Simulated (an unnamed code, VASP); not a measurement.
# Al7Te10 (R32): VASP beside the unnamed code

Aim: how closely do two programs agree when they are given the same cell, functional and k mesh? Of the first pair: The structure shown is the start of the unnamed-code relaxation below; VASP solves that cell, so the two are compared at the walk's first step.

Method: plane waves, with VASP 6.6.1 beside it; PBEsol, in the unnamed code.

## Step 1: The structure

It takes space group R32 (No. 155, trigonal). Conventional cell: a = 14.693 Å, b = 14.693 Å, c = 18.144 Å, α = 90.00°, β = 90.00°, γ = 120.00°. Al has 4 Te at 2.58 to 2.69 Å nearest. Nearest to Al lie 4 Te at 2.56 to 2.68 Å. Nearest to Al lie 1 Al at 2.60 Å and 3 Te at 2.69 Å. Nearest to Te lie 3 Al at 2.66 to 2.68 Å. Te has 3 Al at 2.65 to 2.69 Å nearest. Nearest to Te lie 2 Al at 2.58 Å. Farther neighbours and most contacts between anions are not listed.

## Step 2: unnamed code: relaxation, PBEsol

The unnamed code runs on its PAW soft_1 files.

The two programs are compared at the cell with which this relaxation starts, whose forces are those of its first step.

input.yaml reads:

```yaml
crystal:
  lattice:
    - [7.3463777, 4.2414332, 6.0479982]
    - [-7.3463777, 4.2414332, 6.0479982]
    - [0.0, -8.4828663, 6.0479982]
  atoms:
    - { symbol: Al, position: [0.8879396, 0.84707529, 0.57793984] }
    - { symbol: Al, position: [0.84707529, 0.57793984, 0.8879396] }
    - { symbol: Al, position: [0.57793984, 0.8879396, 0.84707529] }
    - { symbol: Al, position: [0.42206016, 0.15292471, 0.1120604] }
    - { symbol: Al, position: [0.15292471, 0.1120604, 0.42206016] }
    - { symbol: Al, position: [0.1120604, 0.42206016, 0.15292471] }
    - { symbol: Al, position: [0.16468737, 0.74375691, 0.34454514] }
    - { symbol: Al, position: [0.74375691, 0.34454514, 0.16468737] }
    - { symbol: Al, position: [0.34454514, 0.16468737, 0.74375691] }
    - { symbol: Al, position: [0.65545486, 0.25624309, 0.83531263] }
    - { symbol: Al, position: [0.25624309, 0.83531263, 0.65545486] }
    - { symbol: Al, position: [0.83531263, 0.65545486, 0.25624309] }
    - { symbol: Al, position: [0.57175321, 0.57175321, 0.57175321] }
    - { symbol: Al, position: [0.42824679, 0.42824679, 0.42824679] }
    - { symbol: Te, position: [0.92397872, 0.42476741, 0.32722215] }
    - { symbol: Te, position: [0.32722215, 0.92397872, 0.42476741] }
    - { symbol: Te, position: [0.42476741, 0.32722215, 0.92397872] }
    - { symbol: Te, position: [0.57523259, 0.07602128, 0.67277785] }
    - { symbol: Te, position: [0.67277785, 0.57523259, 0.07602128] }
    - { symbol: Te, position: [0.07602128, 0.67277785, 0.57523259] }
    - { symbol: Te, position: [0.6911717, 0.7588376, 0.43966508] }
    - { symbol: Te, position: [0.7588376, 0.43966508, 0.6911717] }
    - { symbol: Te, position: [0.43966508, 0.6911717, 0.7588376] }
    - { symbol: Te, position: [0.56033492, 0.2411624, 0.3088283] }
    - { symbol: Te, position: [0.2411624, 0.3088283, 0.56033492] }
    - { symbol: Te, position: [0.3088283, 0.56033492, 0.2411624] }
    - { symbol: Te, position: [0.08080598, 0.5, 0.91919402] }
    - { symbol: Te, position: [0.5, 0.91919402, 0.08080598] }
    - { symbol: Te, position: [0.91919402, 0.08080598, 0.5] }
    - { symbol: Te, position: [0.17939575, 1.0, 0.82060425] }
    - { symbol: Te, position: [1.0, 0.82060425, 0.17939575] }
    - { symbol: Te, position: [0.82060425, 0.17939575, 0.0] }
    - { symbol: Te, position: [0.82844792, 0.82844792, 0.82844792] }
    - { symbol: Te, position: [0.17155208, 0.17155208, 0.17155208] }
basis:
  ecutwfc: 420
  xc_grid: 2
hamiltonian:
  xc: pbesol
  pseudopotentials: { kind: paw, paw: { folder: soft_1 }, xc_functional: pbe }
kpoints:
  mp_grid: { grid: [3, 3, 3] }
scf:
  occupations: { method: fermi_dirac, width: 0.01 }
  max_iter: 150
output:
  forces: true
  stress: true
relax:
  f_tol: 0.01
  max_steps: 60
  cell: {}
checkpoint:
  write: "../pbesol.run"
  compress: false
  write_wavefunctions: false
  write_every: 100000
```

On the command line:

```
$ dft run input.yaml --threads 4 --pin off --max-ram 6594MiB --backend cpu --events-out ev --progress --plain --runs-dir out
```

Numbers of over 12 decimals in the logs are rounded to 6 here.

The program printed:

```text
Engine: dft, aarch64-unknown-linux-gnu
Pseudopotentials: kind: paw
Pseudopotential: Al, paw, valence charge 3, recommended cutoff 420 eV (normal), soft_1/Al.paw
Pseudopotential: Te, paw, valence charge 16, recommended cutoff 420 eV (normal), soft_1/Te.paw
Functional definition: PBEsol
  exchange = pbesol_x
  correlation = pbesol_c
Crystal: 34 atoms, lattice volume = 1130.704 Å³
Basis set: ecut = 420 eV, 22125 PW (Γ), exchange–correlation on 144×144×144 points (8 copies of the dense FFT grid, shifted against one another)
Bands: 218, of which v1, the nominal top of the filled ones, is band 181 counted from 1 (180 counted from 0)
Symmetry: 6 space group operations
Space group: R32 (ITA 155), of the structure as read, at distance tolerance 1.0e-4 Å
k-points: 6 of 27 (time reversal used)
Non-local potential: Al, projectors of the file, l = 0: 2, l = 1: 2, l = 2: 1
Non-local potential: Te, projectors of the file, l = 0: 2, l = 1: 2, l = 2: 2, l = 3: 1
PAW form: soft (Blöchl's): semilocal exchange-correlation on the pseudo side does not see the compensation charge
PAW frozen core: Al, regenerated for the run's functional, and the local potential with it (the file was generated under x = pbe(κ = 0.804, μ = 0.219515), c = pbe(β = 0.066725))
PAW frozen core: Te, regenerated for the run's functional, and the local potential with it (the file was generated under x = pbe(κ = 0.804, μ = 0.219515), c = pbe(β = 0.066725))
PAW one-centre angular grid: Al, 110 points (default); XC on 64 Gauss nodes
PAW one-centre angular grid: Te, 590 points (default); XC on 64 Gauss nodes
Initial density: superposition of atomic densities (chi_scale 0.1, normalization cell, long waves kept (reshape's long-wave potential 0.07 eV rms))
Initial wavefunctions: pseudopotential atomic-orbital guess
Functional: x = pbesol(κ = 0.804, μ = 0.123457), c = pbesol(β = 0.046)
SCF iter   1: F=—  HF=-145390.360410 eV  |F-HF|=—  |Δ(HF+E_count)|=         —  Δρ=2.31e-2  dr2=8.17e0  ethr=3.10e-3  ⟨swp⟩=6.0  Hψ=4985  notcnv=0  defer=102
preconditioner: auto → Resta (q_TF=auto, 2.257 Å⁻¹)  ε∞=4.1  [insulator: Δε(μ)=1.685 eV  Ē_g=7.985 eV  σ=0.010 eV  W_gap=1.00  n_scr=226 (ndim 8)  ℏωp=14.1 eV  f_vac=0.040  D(μ)=0.00/eV (n_scr^D=0)  ε∞_Penn≈4.1]
SCF iter   2: F=—  HF=-145388.985022 eV  |F-HF|=—  |Δ(HF+E_count)|=    1.38e0  Δρ=1.35e-2  dr2=2.53e0  ethr=2.26e-3  ⟨swp⟩=2.2  Hψ=1542  notcnv=0  defer=187
SCF iter   3: F=—  HF=-145388.393799 eV  |F-HF|=—  |Δ(HF+E_count)|=   5.91e-1  Δρ=1.65e-3  dr2=3.74e-2  ethr=6.99e-4  ⟨swp⟩=3.2  Hψ=1606  notcnv=0  defer=187
SCF iter   4: F=—  HF=-145388.410080 eV  |F-HF|=—  |Δ(HF+E_count)|=   1.63e-2  Δρ=5.61e-4  dr2=4.86e-3  ethr=1.03e-5  ⟨swp⟩=2.8  Hψ=1916  notcnv=0  defer=187
SCF iter   5: F=—  HF=-145388.414323 eV  |F-HF|=—  |Δ(HF+E_count)|=   4.24e-3  Δρ=1.51e-4  dr2=8.60e-4  ethr=1.34e-6  ⟨swp⟩=2.3  Hψ=1577  notcnv=0  defer=187
SCF iter   6: F=—  HF=-145388.414684 eV  |F-HF|=—  |Δ(HF+E_count)|=   3.61e-4  Δρ=5.81e-5  dr2=8.23e-5  ethr=2.38e-7  ⟨swp⟩=2.0  Hψ=1523  notcnv=0  defer=187
SCF iter   7: F=—  HF=-145388.415044 eV  |F-HF|=—  |Δ(HF+E_count)|=   3.60e-4  Δρ=1.89e-5  dr2=8.47e-6  ethr=2.27e-8  ⟨swp⟩=2.0  Hψ=1668  notcnv=0  defer=187
SCF iter   8: F=—  HF=-145388.415052 eV  |F-HF|=—  |Δ(HF+E_count)|=   7.78e-6  Δρ=4.78e-6  dr2=5.43e-7  ethr=2.34e-9  ⟨swp⟩=2.0  Hψ=1607  notcnv=0  defer=187
SCF iter   9: F=-145388.415053 eV  HF=-145388.415053 eV  |F-HF|=5.57e-8  |Δ(HF+E_count)|=   7.44e-7  Δρ=1.94e-6  dr2=9.36e-8  ethr=2.76e-11  ⟨swp⟩=5.0  Hψ=4851  notcnv=0
SCF 1 converged in 9 iterations: F = -145388.415053 eV  dr2 = 9.36e-8
  greatest PAW one-centre occupation: 0.998 electrons in one spin orbital (limit 2), on the Te atom at site 18 (counted from 0), in its partial waves of l = 2
relax step   1: F+E_penalty+E_count = -145388.41505305 eV  Δ(F+E_penalty+E_count) = +0.000e0 eV  max|allowed force component| = 1.233e-1 eV/Å  Δτ_max = 0.0000 Å  P = -0.721 GPa  Ω = 1130.704 Å³  (9 SCF iters, dr2 threshold 1.00e-7 eV, accepted)
[...]
relax step   6: F+E_penalty+E_count = -145388.62598138 eV  Δ(F+E_penalty+E_count) = -4.451e-4 eV  max|allowed force component| = 5.132e-3 eV/Å  Δτ_max = 0.0062 Å  P = -0.007 GPa  Ω = 1070.391 Å³  energy of the carried Pulay correction = +8.868e-3 eV  (6 SCF iters, dr2 threshold 2.06e-8 eV, accepted)
[...]
relax step   7: F+E_penalty+E_count = -145388.61770063 eV  Δ(F+E_penalty+E_count) = +8.281e-3 eV  max|allowed force component| = 5.097e-3 eV/Å  Δτ_max = 0.0000 Å  P = -0.010 GPa  Ω = 1070.391 Å³  stress off target by 1.19e-2 GPa  SCF on the basis re-selected at this cell (its energy is not comparable with the rows above)  (5 SCF iters)
basis re-selected at this cell: Δ(F+E_penalty+E_count) = +8.281e-3 eV, ΔP = -0.003 GPa vs the last step (what re-selecting the basis moved, of the pressure what is left beyond the Pulay correction that the steps carried, after the strain that the cell walked since its last selection, with what the two solves' SCF thresholds leave and, on support functions, any second-order correction that the steps lacked; it is no m [...]
SCF converged after 5 iterations
Free energy (F): -145388.617701 eV
Harris-Foulkes:  -145388.617701 eV  (|F-HF|=5.82e-11)
Internal energy: -145388.617701 eV  (E = F + TS)
E sigma→0 (E₀):  -145388.617701 eV
Fermi energy:    6.824283 eV
--- Per-component energies (eV) ---
  E_band       = -5835.909331
  E_kinetic    = 3761.557019
  E_local      = -38102.805683  (includes V_loc(G=0)·N_el)
  E_nonlocal   = 1523.751451
  E_hartree    = 18719.881877
  E_xc         = -2939.632492
  E_vxc        = -2431.071792  (∫ρ·V_xc dr)
  E_paw        = -98294.494869  (= ΣΔE_a)
  E_vpaw       = -8027.106791  (= ΣTr[D̂ρ^β])
  E_aug_tail   = 0.001655  (compensation charges beyond the density's cutoff)
  E_ewald      = -30064.640829
  E_core_change = 7.764172  (= ΣΔE_core)
  E_smearing   = -0.000000  (= −TS)
  E_closure    = -0.000000  (closes the sum)
  Σ components = -145388.617701   (vs F -145388.617701, Δ=0.00e0)
--- Forces (eV/Å), atoms counted from 1 ---
  atom   1  Al    -0.00178071    -0.00485798    -0.00034541
  atom   2  Al    -0.00331678     0.00397113    -0.00034541
  atom   3  Al     0.00509749     0.00088685    -0.00034541
  atom   4  Al    -0.00331678    -0.00397113     0.00034541
  atom   5  Al    -0.00178071     0.00485798     0.00034541
  atom   6  Al     0.00509749    -0.00088685     0.00034541
  atom   7  Al     0.00122997     0.00003874    -0.00186402
  atom   8  Al    -0.00058144    -0.00108455    -0.00186402
  atom   9  Al    -0.00064853     0.00104581    -0.00186402
  atom  10  Al    -0.00058144     0.00108455     0.00186402
  atom  11  Al     0.00122997    -0.00003874     0.00186402
  atom  12  Al    -0.00064853    -0.00104581     0.00186402
  atom  13  Al    -0.00000000    -0.00000000    -0.00072724
  atom  14  Al     0.00000000     0.00000000     0.00072724
  atom  15  Te    -0.00016631     0.00129123    -0.00075821
  atom  16  Te    -0.00103508    -0.00078964    -0.00075821
  atom  17  Te     0.00120139    -0.00050159    -0.00075821
  atom  18  Te    -0.00016631    -0.00129123     0.00075821
  atom  19  Te     0.00120139     0.00050159     0.00075821
  atom  20  Te    -0.00103508     0.00078964     0.00075821
  atom  21  Te     0.00209871    -0.00030540    -0.00314839
  atom  22  Te    -0.00131384    -0.00166484    -0.00314839
  atom  23  Te    -0.00078488     0.00197024    -0.00314839
  atom  24  Te    -0.00131384     0.00166484     0.00314839
  atom  25  Te     0.00209871     0.00030540     0.00314839
  atom  26  Te    -0.00078488    -0.00197024     0.00314839
  atom  27  Te    -0.00082597    -0.00143063     0.00000000
  atom  28  Te    -0.00082597     0.00143063    -0.00000000
  atom  29  Te     0.00165195     0.00000000     0.00000000
  atom  30  Te     0.00200864     0.00347907    -0.00000000
  atom  31  Te     0.00200864    -0.00347907     0.00000000
  atom  32  Te    -0.00401728    -0.00000000     0.00000000
  atom  33  Te    -0.00000000     0.00000000     0.00256260
  atom  34  Te     0.00000000    -0.00000000    -0.00256260
  max |Σ_I F_I| component: 1.81e-17 eV/Å
--- Stress (GPa, compression-positive) ---
       -0.011864       0.000000       0.000000
        0.000000      -0.011864       0.000000
        0.000000       0.000000      -0.006120
  P = ⅓ Tr σ = -0.0099 GPa (-0.099 kbar)
--- Relaxed structure (6 steps of the walk, 5 accepted, 1 SCFs on fresh bases) ---
  F+E_penalty+E_count = -145388.61770063 eV   max|allowed force component| = 5.097e-3 eV/Å   (the final SCF, on the basis selected at the relaxed cell)
  cell:  # Å, volume = 1070.3914 Å³
    - [7.201055, 4.157531, 5.958812]
    - [-7.201055, 4.157531, 5.958812]
    - [0, -8.315062, 5.958812]
  atoms:
    - { symbol: Al, position: [0.886249, 0.848613, 0.576994] }
    - { symbol: Al, position: [0.848613, 0.576994, 0.886249] }
    - { symbol: Al, position: [0.576994, 0.886249, 0.848613] }
    - { symbol: Al, position: [0.423006, 0.151387, 0.113751] }
    - { symbol: Al, position: [0.151387, 0.113751, 0.423006] }
    - { symbol: Al, position: [0.113751, 0.423006, 0.151387] }
    - { symbol: Al, position: [0.165450, 0.745256, 0.341751] }
    - { symbol: Al, position: [0.745256, 0.341751, 0.165450] }
    - { symbol: Al, position: [0.341751, 0.165450, 0.745256] }
    - { symbol: Al, position: [0.658249, 0.254744, 0.834550] }
    - { symbol: Al, position: [0.254744, 0.834550, 0.658249] }
    - { symbol: Al, position: [0.834550, 0.658249, 0.254744] }
    - { symbol: Al, position: [0.572056, 0.572056, 0.572056] }
    - { symbol: Al, position: [0.427944, 0.427944, 0.427944] }
    - { symbol: Te, position: [0.925667, 0.425337, 0.332484] }
    - { symbol: Te, position: [0.332484, 0.925667, 0.425337] }
    - { symbol: Te, position: [0.425337, 0.332484, 0.925667] }
    - { symbol: Te, position: [0.574663, 0.074333, 0.667516] }
    - { symbol: Te, position: [0.667516, 0.574663, 0.074333] }
    - { symbol: Te, position: [0.074333, 0.667516, 0.574663] }
    - { symbol: Te, position: [0.684496, 0.766490, 0.437456] }
    - { symbol: Te, position: [0.766490, 0.437456, 0.684496] }
    - { symbol: Te, position: [0.437456, 0.684496, 0.766490] }
    - { symbol: Te, position: [0.562544, 0.233510, 0.315504] }
    - { symbol: Te, position: [0.233510, 0.315504, 0.562544] }
    - { symbol: Te, position: [0.315504, 0.562544, 0.233510] }
    - { symbol: Te, position: [0.087301, 0.500000, 0.912699] }
    - { symbol: Te, position: [0.5, 0.912699, 0.087301] }
    - { symbol: Te, position: [0.912699, 0.087301, 0.5] }
    - { symbol: Te, position: [0.172791, 1.0, 0.827209] }
    - { symbol: Te, position: [1.000000, 0.827209, 0.172791] }
    - { symbol: Te, position: [0.827209, 0.172791, 5.551115123125783e-17] }
    - { symbol: Te, position: [0.832665, 0.832665, 0.832665] }
    - { symbol: Te, position: [0.167335, 0.167335, 0.167335] }
```

The job ended after 5.4 min (4 threads of Arm Neoverse V2, shared host; peak memory 4.3 GiB).

Reading the cycles: dr2 is the Hartree energy of the density residual (eV), the measure of convergence; HF is the Harris–Foulkes estimate of the energy, which meets the free energy F at convergence.

## Step 3: VASP: single point, PBEsol, start cell, pair 1

The same cell, functional, mesh and smearing now go to VASP, with its own data sets.

Lines of VASP's logs that name or quote its potential files are left out.

INCAR reads:

```
SYSTEM = Al7Te10
PREC = Accurate
ENCUT = 400
EDIFF = 1E-06
NELM = 120
ISMEAR = -1
SIGMA = 0.01
LREAL = Auto
ALGO = Normal
GGA = PS
NBANDS = 104
LORBIT = 11
LWAVE = .FALSE.
LCHARG = .FALSE.
ISIF = 2
LASPH = .TRUE.
GGA_COMPAT = .FALSE.
EFERMI = MIDGAP
KPAR = 4
```

POSCAR reads:

```
Al7Te10
1.0
    7.3463780000      4.2414330000      6.0479980000
   -7.3463780000      4.2414330000      6.0479980000
    0.0000000000     -8.4828660000      6.0479980000
Al Te
14 20
Direct
    0.8879396382      0.8470752830      0.5779398781
    0.8470753477      0.5779398635      0.8879395881
    0.5779398815      0.8879395847      0.8470753330
    0.4220602309      0.1529247467      0.1120603884
    0.1529247721      0.1120604169      0.4220601770
    0.1120604704      0.4220601736      0.1529247221
    0.1646873672      0.7437569441      0.3445451903
    0.7437568855      0.3445451924      0.1646874237
    0.3445451415      0.1646873939      0.7437569662
    0.6554548627      0.2562431696      0.8353126314
    0.2562431110      0.8353126879      0.6554548648
    0.8353126612      0.6554549136      0.2562430889
    0.5717532204      0.5717532204      0.5717532204
    0.4282467796      0.4282467796      0.4282467796
    0.9239787438      0.4247674317      0.3272221366
    0.3272221978      0.9239787219      0.4247673924
    0.4247674098      0.3272221978      0.9239787045
    0.5752325683      0.0760212562      0.6727778634
    0.6727778415      0.5752326294      0.0760212169
    0.0760212781      0.6727778022      0.5752326076
    0.6911717129      0.7588375749      0.4396651136
    0.7588376123      0.4396650895      0.6911716995
    0.4396650761      0.6911717370      0.7588375882
    0.5603349105      0.2411623877      0.3088283005
    0.2411624251      0.3088282871      0.5603348864
    0.3088282630      0.5603349239      0.2411624118
    0.0808059633      0.5000000206      0.9191940161
    0.4999999794      0.9191940367      0.0808059839
    0.9191939892      0.0808060108      0.5000000000
    0.1793957442      0.9999999930      0.8206042628
    0.0000000070      0.8206042558      0.1793957372
    0.8206042488      0.1793957512      0.0000000000
    0.8284479702      0.8284479702      0.8284479702
    0.1715520849      0.1715520849      0.1715520849
```

KPOINTS reads:

```
Automatic mesh
0
Gamma
3 3 3
0 0 0
```

Potentials, in the order of the species: Al and Te (PBE family, release 64).

On the command line:

```
$ mpirun -np 4 vasp_std
```

The program printed:

```text
[banner, memory and clock lines left out]
running    4 mpi-ranks, on    1 nodes
[...]
|                                                                             |
|               ----> ADVICE to this user running VASP <----                  |
|                                                                             |
|     You enforced a specific xc type in the INCAR file but a different       |
|     [... a line on the potential file left out ...]
|     I HOPE YOU KNOW WHAT YOU ARE DOING!                                     |
|                                                                             |

 LDA part: xc-table for (Slater+PW92), standard interpolation
 POSCAR, INCAR and KPOINTS ok, starting setup
[...]
entering main loop
       N       E                     dE             d eps       ncg     rms          rms(c)
DAV:   1     0.603258854085E+03    0.60326E+03   -0.48776E+04  1248   0.998E+02
DAV:   2    -0.756132868177E+02   -0.67887E+03   -0.65197E+03  1504   0.165E+02
DAV:   3    -0.139975864928E+03   -0.64363E+02   -0.63707E+02  1480   0.519E+01
DAV:   4    -0.142317078756E+03   -0.23412E+01   -0.23295E+01  1648   0.112E+01
[...]
DAV:  13    -0.140322590677E+03   -0.29027E-04   -0.47149E-04  1432   0.466E-02    0.738E-02
DAV:  14    -0.140322640467E+03   -0.49789E-04   -0.14898E-04  1416   0.275E-02    0.678E-02
DAV:  15    -0.140322639589E+03    0.87806E-06   -0.81142E-06  1560   0.704E-03
   1 F= -.14032264E+03 E0= -.14032264E+03  d E =0.000000E+00
```

From OUTCAR (step 3):

```text
  Total       -3.6946626     -3.6946620     -4.8622990      0.0000000      0.0000000      0.0000000
  in kB       -5.2352399     -5.2352392     -6.8897501      0.0000000      0.0000000      0.0000000
  external PRESSURE =      -5.7867431 kB  Pullay stress =       0.0000000 kB

 POSITION                                       TOTAL-FORCE (eV/Angst)
 -----------------------------------------------------------------------------------
      0.30021      2.45636     13.98875         0.033239      0.028251     -0.022822
      1.97717     -1.48817     13.98875         0.007846     -0.042911     -0.022822
     -2.27737     -0.96820     13.98875        -0.041085      0.014661     -0.022822
      1.97717      1.48817      4.15525         0.007846      0.042911      0.022822
      0.30021     -2.45636      4.15525         0.033239     -0.028251      0.022822
     -2.27737      0.96820      4.15525        -0.041085     -0.014661      0.022822
     -4.25406      0.93038      7.57808        -0.023651     -0.059033     -0.011858
      2.93276      3.21894      7.57808        -0.039299      0.049999     -0.011858
      1.32130     -4.14932      7.57808         0.062950      0.009035     -0.011858
      2.93276     -3.21894     10.56592        -0.039299     -0.049999      0.011858
     -4.25406     -0.93038     10.56592        -0.023651      0.059033      0.011858
      1.32130      4.14932     10.56592         0.062950     -0.009035      0.011858
      0.00000      0.00000     10.37389         0.000000      0.000000      0.035217
      0.00000      0.00000      7.77011         0.000000      0.000000     -0.035217
[...]
-----------------------------------------------------------------------------------
    total drift:                                0.000267     -0.000306     -0.000245

  FREE ENERGIE OF THE ION-ELECTRON SYSTEM (eV)
  ---------------------------------------------------
  free  energy   TOTEN  =      -140.3226395888 eV

  energy  without entropy=     -140.3226395888  energy(sigma->0) =     -140.32263959

[... 3 further parts left out ...]
[key lines of the parts left out:]
E-fermi :   4.5519
```

The run ends at a pressure of -0.58 GPa, with forces up to 0.17 eV/Å.

(Part 1 of 2 ends here.)

[Lines on the potential files, build, host, timing and source positions are cut from VASP's logs without a mark.]

[Logs are printed without paths, hosts, clocks, repeated set-up lines and the standing remarks that a program may print on its own settings, such as how far it seeks lower states.]

[Hosts, paths, dates, database ids (printed as entryN), source tags and the programs' standing remarks are cut or masked in the printed files.]

[VASP runs that did not converge can be left out without a line of their own.]
